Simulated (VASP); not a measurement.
# Sc4Ga7 (a cell with a defect) in VASP: further runs

Runs on Sc4Ga7 (a cell with a defect). Level: PBE. Tasks: single point.

All numbers are computed with VASP 6.6.1; they aren't measurements. Logs are shortened: lines on timing, memory, paths and dates and some standing lists are left out, and cuts for length are marked.

**1. The structure**

The cell holds a defect, 11 atoms: a = 5.643 Å, b = 8.409 Å, c = 5.643 Å, α = 68.13°, β = 106.96°, γ = 111.87°.

**2. Single point, PBE**

The input, INCAR:

```
PREC = Accurate ; ENCUT = 520
EDIFF = 1E-7 ; ISMEAR = -1
SIGMA = 0.1 ; LREAL = False
LASPH = True ; NELM = 100
ALGO = Fast ; ISIF = 2
LWAVE = False ; LCHARG = False
GGA = PE ; NBANDS = 78
```

The input, KPOINTS:

```
Automatic mesh
0
Gamma
  3 2 3
```

The input, POSCAR:

```
Sc4Ga7
1.0
   -2.1021852500      3.3584190000      4.0185251300
    8.4087420000      0.0000000000     -0.0000005200
    2.1021852500      3.3584190000     -4.0185251300
Ga Sc
7 4
Direct
    0.1729662598      0.0652258201      0.8665097555
    0.7884947965      0.3850049136      0.1410437751
    0.3887033327      0.4079810023      0.7240586544
    0.2062418992      0.5883162336      0.8801594700
    0.6301953952      0.5900885814      0.2826862316
    0.7731987164      0.9486417041      0.1431470404
    0.4045995344      0.9374831861      0.6679905742
    0.8095502040      0.2816769123      0.7027634769
    0.2151007840      0.2358619561      0.2943895447
    0.7960461645      0.7639407257      0.7076902663
    0.2062693667      0.7163701619      0.3050861253
```

Potentials or basis: VASP PAW PBE potentials, release 64 (Ga_d, Sc_sv).

The run is started by

```sh
$ cat potpaw_PBE.64/Ga_d/POTCAR potpaw_PBE.64/Sc_sv/POTCAR > POTCAR
$ mpirun -np 1 vasp_std > vasp.out
```

OUTCAR:

```text
PREC = Accurate
   ENCUT = 520
   EDIFF = 1E-7
   ISMEAR = -1
   LREAL = False
   LASPH = True
   NELM = 100
   ISIF = 2
   GGA = PE

 ion  position               nearest neighbor table
   1  0.173  0.065  0.867-   3 2.58   7 2.63   6 2.78  10 2.88   8 2.97   9 3.05  11 3.08   9 3.15

   2  0.788  0.385  0.141-   5 2.65   3 2.75   4 2.79   9 2.89   8 2.94   8 2.96  11 3.15
   3  0.389  0.408  0.724-   1 2.58   4 2.61   2 2.75   5 2.83   8 2.99  10 3.01   8 3.02   9 3.02
                            11 3.06
   4  0.206  0.588  0.880-   3 2.61   7 2.65   5 2.78   2 2.79  10 2.94  11 2.97   8 3.00  11 3.01
                             9 3.02
   5  0.630  0.590  0.283-   2 2.65   6 2.67   4 2.78   3 2.83  11 3.00  11 3.01  10 3.01   9 3.02
                             8 3.06
   6  0.773  0.949  0.143-   5 2.67   1 2.78   7 2.88   9 2.93   8 2.96  10 2.97
   7  0.405  0.937  0.668-   1 2.63   4 2.65   6 2.88   9 2.94  11 2.98   8 2.98  10 2.99
   8  0.810  0.282  0.703-   2 2.94   2 2.96   6 2.96   1 2.97   7 2.98   3 2.99   4 3.00   3 3.02
                             5 3.06
   9  0.215  0.236  0.294-   2 2.89   6 2.93   7 2.94   3 3.02   5 3.02   4 3.02   1 3.05   1 3.15

  10  0.796  0.764  0.708-   1 2.88   4 2.94   6 2.97   7 2.99   3 3.01   5 3.01  11 3.42
  11  0.206  0.716  0.305-   4 2.97   7 2.98   5 3.00   5 3.01   4 3.01   3 3.06   1 3.08   2 3.15
                            10 3.42

  LATTYP: Found a base centered monoclinic cell.
 ALAT       =     9.0703312058
 B/A-ratio  =     0.7405284160
 C/A-ratio  =     0.9270600829
 COS(beta)  =    -0.4635300411

  Lattice vectors:

 A1 = (  -2.1021852500,   3.3584190000,   4.0185251300)
 A2 = (  -2.1021852500,  -3.3584190000,   4.0185251300)
 A3 = (   8.4087420000,   0.0000000000,  -0.0000005200)

Analysis of symmetry for initial positions (statically):
=====================================================================
 Subroutine PRICEL returns:
 Original cell was already a primitive cell.

 Routine SETGRP: Setting up the symmetry group for a
 base centered monoclinic supercell.

 Subroutine GETGRP returns: Found  1 space group operations
 (whereof  1 operations were pure point group operations)
 out of a pool of  4 trial point group operations.

The static configuration has the point symmetry C_1 .

Analysis of symmetry for dynamics (positions and initial velocities):
=====================================================================
 Subroutine PRICEL returns:
 Original cell was already a primitive cell.

 Routine SETGRP: Setting up the symmetry group for a
 base centered monoclinic supercell.

 Subroutine GETGRP returns: Found  1 space group operations
 (whereof  1 operations were pure point group operations)
 out of a pool of  4 trial point group operations.

The dynamic configuration has the point symmetry C_1 .

 Subroutine INISYM returns: Found  1 space group operations
 (whereof  1 operations are pure point group operations),
 and found     1 'primitive' translations

----------------------------------------------------------------------------------------

                                     Primitive cell

  volume of cell :     226.9669

  direct lattice vectors                    reciprocal lattice vectors
    -2.102185250  3.358419000  4.018525130     0.000000008  0.148879577  0.124423762
     8.408742000  0.000000000 -0.000000520     0.118923857  0.000000000  0.062211874
     2.102185250  3.358419000 -4.018525130    -0.000000008  0.148879577 -0.124423762

  length of vectors
     5.643288512  8.408742000  5.643288512     0.194026805  0.134213267  0.194026805

  position of ions in fractional coordinates (direct lattice)
     0.172966260  0.065225820  0.866509755
     0.788494796  0.385004914  0.141043775
     0.388703333  0.407981002  0.724058654
     0.206241899  0.588316234  0.880159470
     0.630195395  0.590088581  0.282686232
     0.773198716  0.948641704  0.143147040
     0.404599534  0.937483186  0.667990574
     0.809550204  0.281676912  0.702763477
     0.215100784  0.235861956  0.294389545
     0.796046164  0.763940726  0.707690266
     0.206269367  0.716370162  0.305086125

  ion indices of the primitive-cell ions
   primitive index   ion index
                 1           1
                 2           2
                 3           3
                 4           4
                 5           5
                 6           6
                 7           7
                 8           8
                 9           9
                10          10
                11          11

----------------------------------------------------------------------------------------

 KPOINTS: Automatic mesh

Automatic generation of k-mesh.
 Grid dimensions read from file:
 generate k-points for:    3    2    3

 Generating k-lattice:

  Cartesian coordinates                     Fractional coordinates (reciprocal lattice)
     0.000000003  0.049626526  0.041474587     0.333333333 -0.000000000 -0.000000000
     0.059461929  0.000000000  0.031105937     0.000000000  0.500000000  0.000000000
    -0.000000003  0.049626526 -0.041474587    -0.000000000  0.000000000  0.333333333

  Length of vectors
     0.064675602  0.067106634  0.064675602

  Shift w.r.t. Gamma in fractional coordinates (k-lattice)
     0.000000000  0.000000000  0.000000000

 Subroutine IBZKPT returns following result:
 ===========================================

 Found     10 irreducible k-points:

 Following reciprocal coordinates:
            Coordinates               Weight
  0.000000  0.000000  0.000000      1.000000
  0.333333  0.000000  0.000000      2.000000
  0.000000 -0.000000  0.333333      2.000000
  0.000000  0.500000  0.000000      1.000000
  0.333333  0.500000  0.000000      2.000000
  0.000000  0.500000  0.333333      2.000000
  0.333333  0.000000  0.333333      2.000000
 -0.333333 -0.000000  0.333333      2.000000
  0.333333  0.500000  0.333333      2.000000
 -0.333333  0.500000  0.333333      2.000000
   k-points           NKPTS =     10   k-points in BZ     NKDIM =     10   number of bands    NBANDS=     78
   number of dos      NEDOS =    301   number of ions     NIONS =     11
   total plane-waves  NPLWV = 112896
   dimension x,y,z NGX =    42 NGY =   64 NGZ =   42
   dimension x,y,z NGXF=    84 NGYF=  128 NGZF=   84
   ions per type =               7   4
   NGX,Y,Z   is equivalent  to a cutoff of  12.37, 12.65, 12.37 a.u.
   NGXF,Y,Z  is equivalent  to a cutoff of  24.75, 25.31, 24.75 a.u.
 SYSTEM =  unknown system
   PREC   = accura    normal or accurate (medium, high low for compatibility)
   ISTART =      0    job   : 0-new  1-cont  2-samecut
   ICHARG =      2    charge: 1-file 2-atom 10-const
   ISPIN  =      1    spin polarized calculation?
   LNONCOLLINEAR =      F non collinear calculations
   LSORBIT =      F    spin-orbit coupling
   LASPH  =      T    aspherical Exc in radial PAW
   ENCUT  =  520.0 eV  38.22 Ry    6.18 a.u.  10.49 15.63 10.49*2*pi/ulx,y,z
   NELM   =    100;   NELMIN=  2; NELMDL= -5     # of ELM steps
   EDIFF  = 0.1E-06   stopping-criterion for ELM
   LREAL  =      F    real-space projection
   EDIFFG = 0.1E-05   stopping-criterion for IOM
   NSW    =      0    number of steps for IOM
   IBRION =     -1    ionic relax: 0-MD 1-quasi-New 2-CG
   NFREE  =      0    steps in history (QN), initial steepest desc. (CG)
   ISIF   =      2    stress and relaxation
   ISYM   =      2    0-nonsym 1-usesym 2-fastsym
   POTIM  = 0.5000    time-step for ionic-motion
   TEBEG  =    0.0;   TEEND  =   0.0 temperature during run
   PSTRESS=    0.0 pullay stress
   NELECT =     135.0000    total number of electrons
   NUPDOWN=      -1.0000    fix difference up-down
   EMIN   =  10.00;   EMAX   =-10.00  energy-range for DOS
   EFERMI =   0.00;   METHOD = LEGACY
   ISMEAR =    -1;   SIGMA  =   0.10  broadening in eV -4-tet -1-fermi 0-gaus
   EFERMI_NEDOS =   21; number of points for ismear=-14 and -15
   IALGO  =     68    algorithm
   IMIX   =      4    mixing-type and parameters
     AMIX     =   0.40;   BMIX     =  1.00
     AMIX_MAG =   1.60;   BMIX_MAG =  1.00
  volume/ion in A,a.u.               =      20.63       139.24
  Fermi-wavevector in a.u.,A,eV,Ry     =   1.376782  2.601741 25.790239  1.895529
  Thomas-Fermi vector in A             =   2.501995
   LORBIT       =      0    0 simple, 1 ext, 2 COOP (PROOUT), +10 PAW based schemes
   GGA     = PE    functional components
   LHFCALC =     F    Hartree Fock is set to
   AEXX    =    0.0000 exact exchange contribution
   IVDW    =     0    specifies the selected vdW correction
   LEPSILON=     F    determine dielectric tensor
   LRPA    =     F    only Hartree local field effects (RPA)
 non-spin polarized calculation
 RMM-DIIS sequential band-by-band and
  energy-cutoff  :      520.00
  volume of cell :      226.97
 maximum number of plane-waves:      6150
 NGX is ok and might be reduce to    42
   NGX = 21   NGY = 31   NGZ = 21

 number of electron     134.9999986 magnetization

 Free energy of the ion-electron system (eV)
  ---------------------------------------------------
  ext. energy  EPLUGINS =         0.00000000
  ---------------------------------------------------
  free energy    TOTEN  =       -50.63118450 eV

  energy without entropy =      -50.35893513  energy(sigma->0) =      -50.49505981

 E-fermi :   4.7241     XC(G=0): -10.5370

 val. band max:        4.7178693737   @ k =   0.0000   0.0000   0.0000
 cond. band min:       4.7263191359   @ k =   0.3333   0.5000   0.3333
 fundamental gap:      0.0084497622
 Fermi energy:         4.7241131850

 k-point     1 :       0.0000    0.0000    0.0000
  band No.  band energies     occupation
      1     -45.1179      2.00000
      2     -45.0622      2.00000
      3     -45.0082      2.00000
      4     -44.9693      2.00000
      5     -23.7898      2.00000
      6     -23.7576      2.00000
[... 70 lines left out ...]
     77       6.9994      0.00000
     78       7.0373      0.00000

 k-point     2 :       0.3333    0.0000    0.0000
  band No.  band energies     occupation
      1     -45.1175      2.00000
      2     -45.0626      2.00000
      3     -45.0076      2.00000
      4     -44.9699      2.00000
      5     -23.7896      2.00000
      6     -23.7594      2.00000
[... 70 lines left out ...]
     77       7.0786      0.00000
     78       7.2569      0.00000
[... 565 lines left out ...]
     77       6.6800      0.00000
     78       6.9123      0.00000

 k-point    10 :      -0.3333    0.5000    0.3333
  band No.  band energies     occupation
      1     -45.1178      2.00000
      2     -45.0623      2.00000
      3     -45.0080      2.00000
      4     -44.9695      2.00000
      5     -23.7890      2.00000
      6     -23.7624      2.00000
[... 70 lines left out ...]
     77       6.6934      0.00000
     78       6.8432      0.00000

------------------------ aborting loop because EDIFF is reached ----------------------------------------

  FORCE on cell =-STRESS in cart. coord.  units (eV):
  Direction    XX          YY          ZZ          XY          YZ          ZX
  --------------------------------------------------------------------------------------
  -------------------------------------------------------------------------------------
  Total       -5.5552933     -5.4229180     -8.8347153      0.1766519      0.3390641      0.1276532
  in kB      -39.2152509    -38.2808034    -62.3649484      1.2469994      2.3934804      0.9011140
  external PRESSURE =     -46.6203342 kB  Pullay stress =       0.0000000 kB

 VOLUME and BASIS-vectors are now :
 -----------------------------------------------------------------------------
  energy-cutoff  :      520.00
  volume of cell :      226.97
      direct lattice vectors                 reciprocal lattice vectors
    -2.102185250  3.358419000  4.018525130     0.000000008  0.148879577  0.124423762
     8.408742000  0.000000000 -0.000000520     0.118923857  0.000000000  0.062211874
     2.102185250  3.358419000 -4.018525130    -0.000000008  0.148879577 -0.124423762

 POSITION                                       TOTAL-FORCE (eV/Angst)
 -----------------------------------------------------------------------------------
      2.00642      3.49100     -2.78702        -0.002885      0.006334     -0.009999
      1.87634      3.12178      2.60180        -0.010115      0.001447      0.003583
      4.13559      3.73712     -1.34763         0.004032     -0.008026     -0.000876
      6.36370      3.64859     -2.70815         0.001837      0.000405      0.004577
      4.23137      3.06584      1.39647         0.010224      0.001620      0.002653
      6.65240      3.07747      2.53188         0.005293      0.002171     -0.004053
      8.43675      3.60221     -1.05844        -0.009828     -0.011297      0.020048
      2.14406      5.07898      0.42912         0.004816     -0.008663      0.000590
      2.14998      1.71108     -0.31862        -0.002484      0.019776     -0.000314
      6.23804      5.05018      0.35506        -0.002029      0.000126     -0.000025
      6.23150      1.71735     -0.39710         0.001139     -0.003892     -0.016184
 -----------------------------------------------------------------------------------
    total drift:                                0.001382     -0.001498      0.001810

  FREE ENERGIE OF THE ION-ELECTRON SYSTEM (eV)
  ---------------------------------------------------
  free  energy   TOTEN  =       -50.6311845018 eV

  energy  without entropy=      -50.3589351254  energy(sigma->0) =      -50.49505981
```

Wall time 3.9 min (1 thread of Intel Xeon 6975P-C (Granite Rapids), shared host); peak memory 0.4 GiB.

Results:

| Quantity | Value |
| --- | --- |
| Free energy | -50.6312 eV |
| Pressure | -4.7 GPa |
| Largest force | 0.025 eV/Å |
| Band gap on the k mesh | none (metal or under the smearing width) |

Forces on the atoms (eV/Å):
```
Ga  -0.003  0.006 -0.010
Ga  -0.010  0.001  0.004
Ga   0.004 -0.008 -0.001
Ga   0.002  0.000  0.005
Ga   0.010  0.002  0.003
Ga   0.005  0.002 -0.004
Ga  -0.010 -0.011  0.020
Sc   0.005 -0.009  0.001
Sc  -0.002  0.020  0.000
Sc  -0.002  0.000  0.000
Sc   0.001 -0.004 -0.016
```

Stress tensor (GPa, compression positive):
```
-3.92  0.12  0.09
 0.12 -3.83  0.24
 0.09  0.24 -6.24
```

Levels at points of the mesh, in eV from the Fermi level:
| k point | band 65 | band 66 | band 67 | band 68 | band 69 | band 70 | band 71 | band 72 |
| --- | --- | --- | --- | --- | --- | --- | --- | --- |
| (0.00, 0.00, 0.00) | -1.29 | -1.05 | -0.60 | -0.45 | -0.01 | 0.20 | 0.89 | 1.43 |
| (0.00, 0.50, 0.00) | -1.19 | -0.91 | -0.65 | -0.37 | -0.26 | 0.68 | 0.81 | 1.42 |

Caveat: the k mesh is coarse (spacing up to 0.42 Å⁻¹), so the values aren't converged.

**3. Single point, PBE**

The input, INCAR:

```
SYSTEM = Sc4Ga7
PREC = Accurate ; ENCUT = 520
EDIFF = 1E-7 ; ISMEAR = -1
SIGMA = 0.1 ; LREAL = .FALSE.
LASPH = .TRUE. ; NELM = 100
ALGO = Fast ; ISIF = 2
LWAVE = .FALSE. ; LCHARG = .FALSE.
GGA = PE ; NBANDS = 78
```

The input, KPOINTS:

```
regular mesh
0
G
  3 2 3
  0 0 0
```

The input, POSCAR:

```
Sc4Ga7
1.0
   -2.1021852500      3.3584190000      4.0185251300
    8.4087420000      0.0000000000     -0.0000005200
    2.1021852500      3.3584190000     -4.0185251300
Ga Sc
7 4
Direct
    0.1893899445      0.0568262260      0.8671893566
    0.7820454789      0.3848243595      0.1419902057
    0.3813657327      0.4033399069      0.7329041068
    0.2169582574      0.6015873196      0.8726818381
    0.6271538515      0.5944533041      0.2767140101
    0.7782560939      0.9524000408      0.1320094210
    0.4325911929      0.9548235450      0.6183574826
    0.8120141002      0.2910163736      0.7016424745
    0.2130027674      0.2429568076      0.2934185576
    0.8010674156      0.7597011776      0.7021464478
    0.1959416328      0.7057510046      0.3084445084
```

Potentials or basis: VASP PAW PBE potentials, release 64 (Ga_d, Sc_sv).

The run is started by

```sh
$ cat potpaw_PBE.64/Ga_d/POTCAR potpaw_PBE.64/Sc_sv/POTCAR > POTCAR
$ mpirun -np 1 vasp_std > vasp.out
```

Wall time 3.7 min (1 thread of Intel Xeon 6975P-C (Granite Rapids), shared host); peak memory 0.4 GiB.

Results (log left out):

```yaml
Free_energy: -50.5898 eV
Pressure: -4.5 GPa
Largest_force: 0.159 eV/Å
Band_gap_on_the_k_mesh: none (metal or under the smearing width)
```

Forces on the atoms (eV/Å):
```
Ga   0.056 -0.012 -0.016
Ga  -0.010  0.000  0.009
Ga  -0.003 -0.009  0.059
Ga  -0.049  0.012 -0.004
Ga  -0.003  0.016  0.012
Ga   0.015 -0.018 -0.029
Ga   0.004  0.031 -0.156
Sc  -0.032  0.025  0.032
Sc  -0.040 -0.023  0.036
Sc   0.030 -0.001  0.018
Sc   0.031 -0.021  0.041
```

Stress tensor (GPa, compression positive):
```
-3.75  0.27 -0.08
 0.27 -3.74  0.20
-0.08  0.20 -6.10
```

Levels at points of the mesh, in eV from the Fermi level:
| k point | band 65 | band 66 | band 67 | band 68 | band 69 | band 70 | band 71 | band 72 |
| --- | --- | --- | --- | --- | --- | --- | --- | --- |
| (0.00, 0.00, 0.00) | -1.17 | -1.06 | -0.57 | -0.42 | -0.10 | 0.21 | 0.76 | 1.44 |
| (0.00, 0.50, 0.00) | -1.16 | -0.97 | -0.62 | -0.38 | -0.32 | 0.68 | 0.75 | 1.35 |

Caveat: the k mesh is coarse (spacing up to 0.42 Å⁻¹), so the values aren't converged.
